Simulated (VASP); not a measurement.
# AsRhO4 (Cmmm) in VASP: notebook

Runs on AsRhO4. Level: LDA. Tasks: single point, relaxation of cell and atoms.

Everything below comes from runs of VASP 6.6.1. Logs are shortened: lines on timing, memory, paths and dates and some standing lists are left out, and cuts for length are marked.

### Step 1. The cell of the first run

It takes space group Cmmm (No. 65, orthorhombic). Conventional cell: a = 6.157 Å, b = 6.316 Å, c = 2.996 Å, α = 90.00°, β = 90.00°, γ = 90.00°. Within 2.4 Å of As (site symmetry mmm) lie 6 O at 1.81 to 1.90 Å. Rh (site symmetry mmm) has 6 O at 1.96 to 1.98 Å within 2.6 Å. Within 2.5 Å of O (site symmetry m2m) lie 2 As at 1.90 Å and 1 Rh at 1.98 Å and 1 O at 2.35 Å. O (site symmetry 2mm) has 1 As at 1.81 Å and 2 Rh at 1.96 Å within 2.4 Å.

### Step 2. Single point, LDA

INCAR

```
  ALGO = Normal
  EDIFF = 1E-6
  ENCUT = 520
  GGA = CA
  ISIF = 2
  ISMEAR = -1
  LASPH = T
  LCHARG = F
  LREAL = F
  LWAVE = F
  NBANDS = 31
  NELM = 60
  PREC = Accurate
  SIGMA = 0.15
```

KPOINTS

```
k-points
0
Gamma
  5 5 7
```

POSCAR

```
AsRhO4
1.0
    3.0787227428     -3.1581285565      0.0000000000
    3.0787227428      3.1581285565      0.0000000000
    0.0000000000      0.0000000000      2.9959943896
As Rh O
1 1 4
Direct
    0.0000000000      0.0000000000      0.0000000000
    0.5000000000      0.5000000000      0.5000000000
    0.1859348491      0.8140651509      0.5000000000
    0.8140651509      0.1859348491      0.5000000000
    0.2940434034      0.2940434034      0.0000000000
    0.7059565966      0.7059565966      0.0000000000
```

Potentials or basis: VASP PAW LDA potentials, release 64 (As, Rh_pv, O).

Launch:

```console
> cat potpaw_LDA.64/As/POTCAR potpaw_LDA.64/Rh_pv/POTCAR potpaw_LDA.64/O/POTCAR > POTCAR
> mpirun -np 1 vasp_std > vasp.out
```

OUTCAR:

```text
EDIFF = 1E-6
   ENCUT = 520
   GGA = CA
   ISIF = 2
   ISMEAR = -1
   LASPH = T
   LREAL = F
   NELM = 60
   PREC = Accurate

 ion  position               nearest neighbor table
   1  0.000  0.000  0.000-   5 1.81   6 1.81   3 1.90   4 1.90   3 1.90   4 1.90
   2  0.500  0.500  0.500-   5 1.96   6 1.96   5 1.96   6 1.96   3 1.98   4 1.98
   3  0.186  0.814  0.500-   1 1.90   1 1.90   2 1.98
   4  0.814  0.186  0.500-   1 1.90   1 1.90   2 1.98
   5  0.294  0.294  0.000-   1 1.81   2 1.96   2 1.96
   6  0.706  0.706  0.000-   1 1.81   2 1.96   2 1.96

  LATTYP: Found a base centered orthorhombic cell.
 ALAT       =     6.1574454856
 B/A-ratio  =     1.0257918040
 C/A-ratio  =     0.4865645009

  Lattice vectors:

 A1 = (   3.0787227428,  -3.1581285565,   0.0000000000)
 A2 = (   3.0787227428,   3.1581285565,   0.0000000000)
 A3 = (   0.0000000000,   0.0000000000,   2.9959943896)

Analysis of symmetry for initial positions (statically):
=====================================================================
 Subroutine PRICEL returns:
 Original cell was already a primitive cell.

 Routine SETGRP: Setting up the symmetry group for a
 base centered orthorhombic supercell.

 Subroutine GETGRP returns: Found  8 space group operations
 (whereof  8 operations were pure point group operations)
 out of a pool of  8 trial point group operations.

The static configuration has the point symmetry D_2h.

Analysis of symmetry for dynamics (positions and initial velocities):
=====================================================================
 Subroutine PRICEL returns:
 Original cell was already a primitive cell.

 Routine SETGRP: Setting up the symmetry group for a
 base centered orthorhombic supercell.

 Subroutine GETGRP returns: Found  8 space group operations
 (whereof  8 operations were pure point group operations)
 out of a pool of  8 trial point group operations.

The dynamic configuration has the point symmetry D_2h.

 Subroutine INISYM returns: Found  8 space group operations
 (whereof  8 operations are pure point group operations),
 and found     1 'primitive' translations

----------------------------------------------------------------------------------------

                                     Primitive cell

  volume of cell :      58.2601

  direct lattice vectors                    reciprocal lattice vectors
     3.078722743 -3.158128556  0.000000000     0.162405011 -0.158321611  0.000000000
     3.078722743  3.158128556  0.000000000     0.162405011  0.158321611  0.000000000
     0.000000000  0.000000000  2.995994390     0.000000000  0.000000000  0.333778996

  length of vectors
     4.410477265  4.410477265  2.995994390     0.226806349  0.226806349  0.333778996

  position of ions in fractional coordinates (direct lattice)
     0.000000000  0.000000000  0.000000000
     0.500000000  0.500000000  0.500000000
     0.185934849  0.814065151  0.500000000
     0.814065151  0.185934849  0.500000000
     0.294043403  0.294043403  0.000000000
     0.705956597  0.705956597  0.000000000

  ion indices of the primitive-cell ions
   primitive index   ion index
                 1           1
                 2           2
                 3           3
                 4           4
                 5           5
                 6           6

----------------------------------------------------------------------------------------

 KPOINTS: k-points

Automatic generation of k-mesh.
 Grid dimensions read from file:
 generate k-points for:    5    5    7

 Generating k-lattice:

  Cartesian coordinates                     Fractional coordinates (reciprocal lattice)
     0.032481002 -0.031664322  0.000000000     0.200000000  0.000000000  0.000000000
     0.032481002  0.031664322  0.000000000     0.000000000  0.200000000  0.000000000
     0.000000000  0.000000000  0.047682714     0.000000000  0.000000000  0.142857143

  Length of vectors
     0.045361270  0.045361270  0.047682714

  Shift w.r.t. Gamma in fractional coordinates (k-lattice)
     0.000000000  0.000000000  0.000000000

 Subroutine IBZKPT returns following result:
 ===========================================

 Found     36 irreducible k-points:

 Following reciprocal coordinates:
            Coordinates               Weight
  0.000000  0.000000  0.000000      1.000000
  0.200000 -0.000000  0.000000      4.000000
  0.400000 -0.000000  0.000000      4.000000
  0.200000  0.200000  0.000000      2.000000
  0.400000  0.200000  0.000000      4.000000
 -0.400000  0.200000  0.000000      4.000000
[... 16 lines left out ...]
  0.400000  0.200000  0.285714      8.000000
 -0.400000  0.200000  0.285714      8.000000
 [... further k-points ...]
   k-points           NKPTS =     36   k-points in BZ     NKDIM =     36   number of bands    NBANDS=     31
   number of dos      NEDOS =    301   number of ions     NIONS =      6
   total plane-waves  NPLWV =  31104
   dimension x,y,z NGX =    36 NGY =   36 NGZ =   24
   dimension x,y,z NGXF=    72 NGYF=   72 NGZF=   48
   ions per type =               1   1   4
   NGX,Y,Z   is equivalent  to a cutoff of  13.57, 13.57, 13.32 a.u.
   NGXF,Y,Z  is equivalent  to a cutoff of  27.14, 27.14, 26.63 a.u.
 SYSTEM =  unknown system
   PREC   = accura    normal or accurate (medium, high low for compatibility)
   ISTART =      0    job   : 0-new  1-cont  2-samecut
   ICHARG =      2    charge: 1-file 2-atom 10-const
   ISPIN  =      1    spin polarized calculation?
   LNONCOLLINEAR =      F non collinear calculations
   LSORBIT =      F    spin-orbit coupling
   LASPH  =      T    aspherical Exc in radial PAW
   ENCUT  =  520.0 eV  38.22 Ry    6.18 a.u.   8.20  8.20  5.57*2*pi/ulx,y,z
   NELM   =     60;   NELMIN=  2; NELMDL= -5     # of ELM steps
   EDIFF  = 0.1E-05   stopping-criterion for ELM
   LREAL  =      F    real-space projection
   EDIFFG = 0.1E-04   stopping-criterion for IOM
   NSW    =      0    number of steps for IOM
   IBRION =     -1    ionic relax: 0-MD 1-quasi-New 2-CG
   NFREE  =      0    steps in history (QN), initial steepest desc. (CG)
   ISIF   =      2    stress and relaxation
   ISYM   =      2    0-nonsym 1-usesym 2-fastsym
   POTIM  = 0.5000    time-step for ionic-motion
   TEBEG  =    0.0;   TEEND  =   0.0 temperature during run
   PSTRESS=    0.0 pullay stress
   NELECT =      44.0000    total number of electrons
   NUPDOWN=      -1.0000    fix difference up-down
   EMIN   =  10.00;   EMAX   =-10.00  energy-range for DOS
   EFERMI =   0.00;   METHOD = LEGACY
   ISMEAR =    -1;   SIGMA  =   0.15  broadening in eV -4-tet -1-fermi 0-gaus
   EFERMI_NEDOS =   21; number of points for ismear=-14 and -15
   IALGO  =     38    algorithm
   IMIX   =      4    mixing-type and parameters
     AMIX     =   0.40;   BMIX     =  1.00
     AMIX_MAG =   1.60;   BMIX_MAG =  1.00
  volume/ion in A,a.u.               =       9.71        65.53
  Fermi-wavevector in a.u.,A,eV,Ry     =   1.490855  2.817307 30.240951  2.222647
  Thomas-Fermi vector in A             =   2.603584
   LORBIT       =      0    0 simple, 1 ext, 2 COOP (PROOUT), +10 PAW based schemes
   GGA     = CA    functional components
   LHFCALC =     F    Hartree Fock is set to
   AEXX    =    0.0000 exact exchange contribution
   IVDW    =     0    specifies the selected vdW correction
   LEPSILON=     F    determine dielectric tensor
   LRPA    =     F    only Hartree local field effects (RPA)
 non-spin polarized calculation
  energy-cutoff  :      520.00
  volume of cell :       58.26
 maximum number of plane-waves:      1586
 NGX is ok and might be reduce to    36
   NGX = 17   NGY = 17   NGZ = 11

 number of electron      44.0000002 magnetization

 Free energy of the ion-electron system (eV)
  ---------------------------------------------------
  ext. energy  EPLUGINS =         0.00000000
  ---------------------------------------------------
  free energy    TOTEN  =       -43.18950434 eV

  energy without entropy =      -43.10555350  energy(sigma->0) =      -43.14752892

 E-fermi :   7.4246     XC(G=0): -12.5506

 val. band max:        7.3821789054   @ k =   0.0000   0.0000   0.4286
 cond. band min:       7.5124029643   @ k =  -0.4000   0.4000   0.1429
 fundamental gap:      0.1302240589
 Fermi energy:         7.4246217980

 k-point     1 :       0.0000    0.0000    0.0000
  band No.  band energies     occupation
      1     -39.9172      2.00000
      2     -39.8664      2.00000
      3     -39.7941      2.00000
      4     -15.3688      2.00000
      5     -11.9798      2.00000
      6     -11.9787      2.00000
[... 23 lines left out ...]
     30      17.5744      0.00000
     31      18.5600      0.00000

 k-point     2 :       0.2000   -0.0000    0.0000
  band No.  band energies     occupation
      1     -39.9172      2.00000
      2     -39.8666      2.00000
      3     -39.7943      2.00000
      4     -15.2487      2.00000
      5     -12.4262      2.00000
      6     -12.0587      2.00000
[... 23 lines left out ...]
     30      17.8150      0.00000
     31      18.7612      0.00000

 k-point     3 :       0.4000   -0.0000    0.0000
  band No.  band energies     occupation
      1     -39.9172      2.00000
      2     -39.8668      2.00000
      3     -39.7946      2.00000
      4     -15.0062      2.00000
      5     -12.9360      2.00000
      6     -12.1671      2.00000
[... 23 lines left out ...]
     30      18.1443      0.00000
     31      18.5900      0.00000

 k-point     4 :       0.2000    0.2000    0.0000
  band No.  band energies     occupation
      1     -39.9172      2.00000
      2     -39.8667      2.00000
      3     -39.7944      2.00000
      4     -15.1473      2.00000
      5     -12.7486      2.00000
      6     -12.0524      2.00000
[... 23 lines left out ...]
     30      18.1139      0.00000
     31      19.3078      0.00000

 k-point     5 :       0.4000    0.2000    0.0000
  band No.  band energies     occupation
      1     -39.9172      2.00000
      2     -39.8669      2.00000
      3     -39.7947      2.00000
      4     -14.9718      2.00000
      5     -12.9217      2.00000
      6     -12.1497      2.00000
[... 23 lines left out ...]
     30      18.2829      0.00000
     31      18.8770      0.00000
[... 542 lines left out ...]
     30      18.7069      0.00000
     31      18.8638      0.00000

 k-point    22 :       0.2000    0.2000    0.2857
  band No.  band energies     occupation
      1     -40.0238      2.00000
      2     -39.8493      2.00000
      3     -39.7866      2.00000
      4     -14.3530      2.00000
      5     -12.3367      2.00000
      6     -11.8444      2.00000
[... 23 lines left out ...]
     30      18.4249      0.00000
     31      19.4467      0.00000

 k-point    23 :       0.4000    0.2000    0.2857
  band No.  band energies     occupation
      1     -40.0237      2.00000
      2     -39.8495      2.00000
      3     -39.7869      2.00000
      4     -14.2085      2.00000
      5     -12.4261      2.00000
      6     -11.8940      2.00000
[... 23 lines left out ...]
     30      18.5618      0.00000
     31      18.9824      0.00000

 k-point    24 :      -0.4000    0.2000    0.2857
  band No.  band energies     occupation
      1     -40.0237      2.00000
      2     -39.8495      2.00000
      3     -39.7869      2.00000
      4     -14.1681      2.00000
      5     -12.3801      2.00000
      6     -11.9882      2.00000
[... 23 lines left out ...]
     30      18.4325      0.00000
     31      19.1807      0.00000

 [... further k-points ...]

------------------------ aborting loop because EDIFF is reached ----------------------------------------

  FORCE on cell =-STRESS in cart. coord.  units (eV):
  Direction    XX          YY          ZZ          XY          YZ          ZX
  --------------------------------------------------------------------------------------
  -------------------------------------------------------------------------------------
  Total        0.6176712      0.2893023      0.5431604     -0.0000000      0.0000000      0.0000000
  in kB       16.9862132      7.9559331     14.9371358     -0.0000000      0.0000000      0.0000000
  external PRESSURE =      13.2930940 kB  Pullay stress =       0.0000000 kB

 VOLUME and BASIS-vectors are now :
 -----------------------------------------------------------------------------
  energy-cutoff  :      520.00
  volume of cell :       58.26
      direct lattice vectors                 reciprocal lattice vectors
     3.078722743 -3.158128556  0.000000000     0.162405011 -0.158321611  0.000000000
     3.078722743  3.158128556  0.000000000     0.162405011  0.158321611  0.000000000
     0.000000000  0.000000000  2.995994390     0.000000000  0.000000000  0.333778996

 POSITION                                       TOTAL-FORCE (eV/Angst)
 -----------------------------------------------------------------------------------
      0.00000      0.00000      0.00000         0.000000      0.000000     -0.000000
      3.07872      0.00000      1.49800         0.000000      0.000000     -0.000000
      3.07872      1.98372      1.49800         0.000000     -0.061703      0.000000
      3.07872     -1.98372      1.49800         0.000000      0.061703     -0.000000
      1.81056      0.00000      0.00000         0.088945      0.000000     -0.000000
      4.34689      0.00000      0.00000        -0.088945      0.000000     -0.000000
 -----------------------------------------------------------------------------------
    total drift:                                0.000000      0.000000     -0.000000

  FREE ENERGIE OF THE ION-ELECTRON SYSTEM (eV)
  ---------------------------------------------------
  free  energy   TOTEN  =       -43.1895043357 eV

  energy  without entropy=      -43.1055534978  energy(sigma->0) =      -43.14752892
```

Wall time 36 s (1 thread of Intel Xeon Platinum 8488C (Sapphire Rapids), shared host); peak memory 0.19 GiB.

What came out:

- Free energy: -43.1895 eV
- Pressure: 1.3 GPa
- Largest force: 0.089 eV/Å
- Band gap on the k mesh: zero (bands 22 and 23 overlap by 0.03 eV)

Forces in eV/Å, atoms in the order of the input:
```
As   0.000  0.000  0.000
Rh   0.000  0.000  0.000
O    0.000 -0.062  0.000
O    0.000  0.062  0.000
O    0.089  0.000  0.000
O   -0.089  0.000  0.000
```

Levels at points of the mesh, in eV from the Fermi level:
| k point | band 18 | band 19 | band 20 | band 21 | band 22 | band 23 | band 24 | band 25 | band 26 | band 27 |
| --- | --- | --- | --- | --- | --- | --- | --- | --- | --- | --- |
| (0.00, 0.00, 0.00) | -2.92 | -2.69 | -1.97 | -1.51 | -0.63 | 0.41 | 1.93 | 2.45 | 2.47 | 7.11 |

### Step 3. Relaxation of cell and atoms, LDA

This run uses another cell than the first one, of 10.47 Å³/atom.

INCAR

```
  PREC = Accurate
  ENCUT = 600
  EDIFF = 1E-6
  ISMEAR = -1
  SIGMA = 0.15
  LREAL = F
  LASPH = T
  NELM = 60
  ALGO = Normal
  ISIF = 3
  LWAVE = F
  LCHARG = F
  GGA = CA
  IBRION = 2
  NSW = 60
  EDIFFG = -0.02
```

KPOINTS

```
regular mesh
0
Gamma
  5 5 7
```

POSCAR

```
AsRhO4
1.0
    3.1662900000     -3.2459100000      0.0000000000
    3.1662900000      3.2459100000      0.0000000000
    0.0000000000      0.0000000000      3.0549100000
As Rh O
1 1 4
Direct
    0.0000000000      0.0000000000      0.0000000000
    0.5000000000      0.5000000000      0.5000000000
    0.1848000000      0.8152000000      0.5000000000
    0.8152000000      0.1848000000      0.5000000000
    0.2916700000      0.2916700000      0.0000000000
    0.7083300000      0.7083300000      0.0000000000
```

Potentials or basis: VASP PAW LDA potentials, release 64 (As, Rh_pv, O).

Launch:

```console
> cat potpaw_LDA.64/As/POTCAR potpaw_LDA.64/Rh_pv/POTCAR potpaw_LDA.64/O/POTCAR > POTCAR
> mpirun -np 1 vasp_std > vasp.out
```

Wall time 2.9 min (1 thread of Intel Xeon Platinum 8488C (Sapphire Rapids), shared host); peak memory 0.2 GiB.

The run converged. Its results:

```
Free energy                           : -43.2173 eV
Relaxed volume                        : 9.75 Å³/atom
Relaxed cell                          : a = 4.415 Å, b = 4.415 Å, c = 3.002 Å, α = 90.00°, β = 90.00°, γ = 91.39°
Space group after relaxing (to 0.1 Å) : Cmmm (No. 65)
Energy gained by relaxing             : 38.2 meV/atom
Ionic steps                           : 9
Pressure after relaxing               : 0.1 GPa
Largest force after relaxing          : 0.013 eV/Å
Band gap on the k mesh                : zero (bands 22 and 23 overlap by 0.03 eV)
```

Forces in eV/Å, atoms in the order of the input:
```
As   0.000  0.000  0.000
Rh   0.000  0.000  0.000
O    0.000  0.009  0.000
O    0.000 -0.009  0.000
O   -0.013  0.000  0.000
O    0.013  0.000  0.000
```

Stress tensor (GPa, compression positive):
```
0.11 0.00 0.00
0.00 0.02 0.00
0.00 0.00 0.13
```

The path:
```tsv
step	energy change (eV)	largest force (eV/Å)	pressure (GPa)	volume (Å³)
1	0.0000	0.7977	-14.86	62.79
2	0.1200	1.6601	24.14	54.38
3	-0.2215	0.1676	-0.60	58.77
4	-0.2216	0.1649	-0.27	58.70
5	-0.2277	0.1520	0.24	58.41
6	-0.2283	0.0885	0.11	58.47
7	-0.2293	0.0445	0.02	58.50
8	-0.2294	0.0254	-0.04	58.51
9	-0.2294	0.0133	0.09	58.50
```

Final structure:
```
CELL_PARAMETERS angstrom
3.08346 -3.15938 0.00000
3.08346 3.15938 0.00000
0.00000 0.00000 3.00228
ATOMIC_POSITIONS crystal
As 0.00000 0.00000 0.00000
Rh 0.50000 0.50000 0.50000
O 0.18625 0.81375 0.50000
O 0.81375 0.18625 0.50000
O 0.29487 0.29487 0.00000
O 0.70513 0.70513 0.00000
```

Levels at points of the mesh, in eV from the Fermi level:
| k point | band 18 | band 19 | band 20 | band 21 | band 22 | band 23 | band 24 | band 25 | band 26 |
| --- | --- | --- | --- | --- | --- | --- | --- | --- | --- |
| (0.00, 0.00, 0.00) | -2.89 | -2.67 | -1.95 | -1.51 | -0.61 | 0.37 | 1.95 | 2.43 | 2.50 |

The gap in the log of VASP goes by the Fermi energy; the results here count the filled bands.